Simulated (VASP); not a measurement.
# KNaCl2 (R-3m) in VASP: settings compared, part 2 of 2

VASP 6.6.1. Earlier steps stand in the parts before.

## 3. Single point, r2SCAN (functional r2SCAN, strained)

Contents of POSCAR:

```
KNaCl2
1.0
    2.1671236399      1.2511894169      7.2186426164
   -2.1671236399      1.2511894169      7.2186426164
    0.0000000000     -2.5023788337      7.2186426164
K Na Cl
1 1 2
Direct
    0.5000000000      0.5000000000      0.5000000000
    0.0000000000      0.0000000000      0.0000000000
    0.7404658000      0.7404658000      0.7404658000
    0.2595342000      0.2595342000      0.2595342000
```

Contents of INCAR.step1:

```
SYSTEM = KNaCl2
PREC = Accurate
ENCUT = 520
ISMEAR = 0
SIGMA = 0.02
LREAL = .FALSE.
LASPH = .TRUE.
NELM = 80
NBANDS = 23
GGA = PE
ALGO = Normal
EDIFF = 1E-4
LWAVE = .TRUE.
LCHARG = .FALSE.
```

Contents of INCAR.step2:

```
SYSTEM = KNaCl2
PREC = Accurate
ENCUT = 520
EDIFF = 1E-6
ISMEAR = 0
SIGMA = 0.02
LREAL = .FALSE.
LASPH = .TRUE.
NELM = 80
ALGO = Normal
ISIF = 2
LWAVE = .FALSE.
LCHARG = .TRUE.
METAGGA = R2SCAN
LMIXTAU = .TRUE.
LELF = .TRUE.
LVHAR = .TRUE.
NBANDS = 23
ISTART = 1
```

Contents of KPOINTS:

```
Automatic mesh
0
G
  6 6 6
  0 0 0
```

Potentials or basis: VASP PAW PBE potentials, release 64 (K_sv, Na_pv, Cl).

Started as:

```sh
$ cat potpaw_PBE.64/K_sv/POTCAR potpaw_PBE.64/Na_pv/POTCAR potpaw_PBE.64/Cl/POTCAR > POTCAR
$ cp INCAR.step1 INCAR
$ mpirun -np 1 vasp_std > vasp.out
$ cp INCAR.step2 INCAR
$ mpirun -np 1 vasp_std > vasp.out
```

OUTCAR:

```text
SYSTEM = KNaCl2
   PREC = Accurate
   ENCUT = 520
   EDIFF = 1E-6
   ISMEAR = 0
   LREAL = .FALSE.
   LASPH = .TRUE.
   NELM = 80
   ISIF = 2
   METAGGA = R2SCAN
   ISTART = 1

 ion  position               nearest neighbor table
   1  0.500  0.500  0.500-   4 3.21   3 3.21   4 3.21   4 3.21   3 3.21   3 3.21
   2  0.000  0.000  0.000-
   3  0.740  0.740  0.740-   1 3.21   1 3.21   1 3.21
   4  0.260  0.260  0.260-   1 3.21   1 3.21   1 3.21
[... 824 lines left out ...]

  FORCE on cell =-STRESS in cart. coord.  units (eV):
  Direction    XX          YY          ZZ          XY          YZ          ZX
  --------------------------------------------------------------------------------------
  -------------------------------------------------------------------------------------
  Total       -1.4196308     -1.4196308     -1.5566545      0.0000000     -0.0000000      0.0000000
  in kB      -19.3674499    -19.3674499    -21.2368096      0.0000000     -0.0000000      0.0000000
  external PRESSURE =     -19.9905698 kB  Pullay stress =       0.0000000 kB

 VOLUME and BASIS-vectors are now :
 -----------------------------------------------------------------------------
  energy-cutoff  :      520.00
  volume of cell :      117.44
      direct lattice vectors                 reciprocal lattice vectors
     2.167123640  1.251189417  7.218642616     0.230720569  0.133206583  0.046176733
    -2.167123640  1.251189417  7.218642616    -0.230720569  0.133206583  0.046176733
     0.000000000 -2.502378834  7.218642616     0.000000000 -0.266413166  0.046176733

 POSITION                                       TOTAL-FORCE (eV/Angst)
 -----------------------------------------------------------------------------------
      0.00000      0.00000     10.82796         0.000000     -0.000000      0.000000
      0.00000      0.00000      0.00000        -0.000000      0.000000      0.000000
      0.00000      0.00000     16.03547         0.000000      0.000000      0.053867
      0.00000      0.00000      5.62045         0.000000     -0.000000     -0.053867
 -----------------------------------------------------------------------------------
    total drift:                               -0.000000      0.000000      0.000000

  FREE ENERGIE OF THE ION-ELECTRON SYSTEM (eV)
  ---------------------------------------------------
  free  energy   TOTEN  =       -30.1300231310 eV

  energy  without entropy=      -30.1300231310  energy(sigma->0) =      -30.13002313
```

OUTCAR.step1:

```text
SYSTEM = KNaCl2
   PREC = Accurate
   ENCUT = 520
   ISMEAR = 0
   LREAL = .FALSE.
   LASPH = .TRUE.
[... 854 lines left out ...]
      0.00000      0.00000      0.00000        -0.000000     -0.000000      0.000000
      0.00000      0.00000     16.03547        -0.000000      0.000000      0.066249
      0.00000      0.00000      5.62045        -0.000000     -0.000000     -0.066249
 -----------------------------------------------------------------------------------
    total drift:                               -0.000000      0.000000      0.000000

  FREE ENERGIE OF THE ION-ELECTRON SYSTEM (eV)
  ---------------------------------------------------
  free  energy   TOTEN  =       -13.4885104127 eV

  energy  without entropy=      -13.4885104127  energy(sigma->0) =      -13.48851041
```

OSZICAR.step1:

```text
N       E                     dE             d eps       ncg     rms          rms(c)
DAV:   1     0.257788381045E+03    0.25779E+03   -0.13757E+04  1480   0.119E+03
DAV:   2     0.134546952555E+02   -0.24433E+03   -0.22782E+03  1597   0.326E+02
DAV:   3    -0.130893581485E+02   -0.26544E+02   -0.26326E+02  2273   0.102E+02
DAV:   4    -0.140176754231E+02   -0.92832E+00   -0.92616E+00  2161   0.171E+01
DAV:   5    -0.140403956471E+02   -0.22720E-01   -0.22717E-01  2181   0.216E+00    0.380E+00
DAV:   6    -0.134996655685E+02    0.54073E+00   -0.10188E+00  1878   0.425E+00    0.295E+00
DAV:   7    -0.134670349400E+02    0.32631E-01   -0.23473E-01  2161   0.214E+00    0.193E+00
DAV:   8    -0.134870840982E+02   -0.20049E-01   -0.38037E-02  1916   0.125E+00    0.400E-01
DAV:   9    -0.134870489002E+02    0.35198E-04   -0.32977E-03  2169   0.305E-01    0.169E-01
DAV:  10    -0.134882930010E+02   -0.12441E-02   -0.10610E-03  1829   0.177E-01    0.391E-02
DAV:  11    -0.134885031502E+02   -0.21015E-03   -0.26177E-04  1580   0.891E-02    0.187E-02
DAV:  12    -0.134885104127E+02   -0.72625E-05   -0.19421E-05  1669   0.310E-02
   1 F= -.13488510E+02 E0= -.13488510E+02  d E =-.147205E-13
```

Run time: 15 min. Hardware: 1 thread of Intel Xeon 6975P-C, shared host; peak memory 0.59 GiB.

Results:

```yaml
Free_energy: -30.1300 eV
Pressure: -2.0 GPa
Largest_force: 0.054 eV/Å
Band_gap_on_the_k_mesh: 5.43 eV, direct
```

Forces in eV/Å, atoms in the order of the input:
```
K    0.000  0.000  0.000
Na   0.000  0.000  0.000
Cl   0.000  0.000  0.054
Cl   0.000  0.000 -0.054
```

Caveat: the cell differs from its parent crystal (functional r2SCAN, strained); the PAW data sets were made with another functional, which shifts forces and pressure a little.
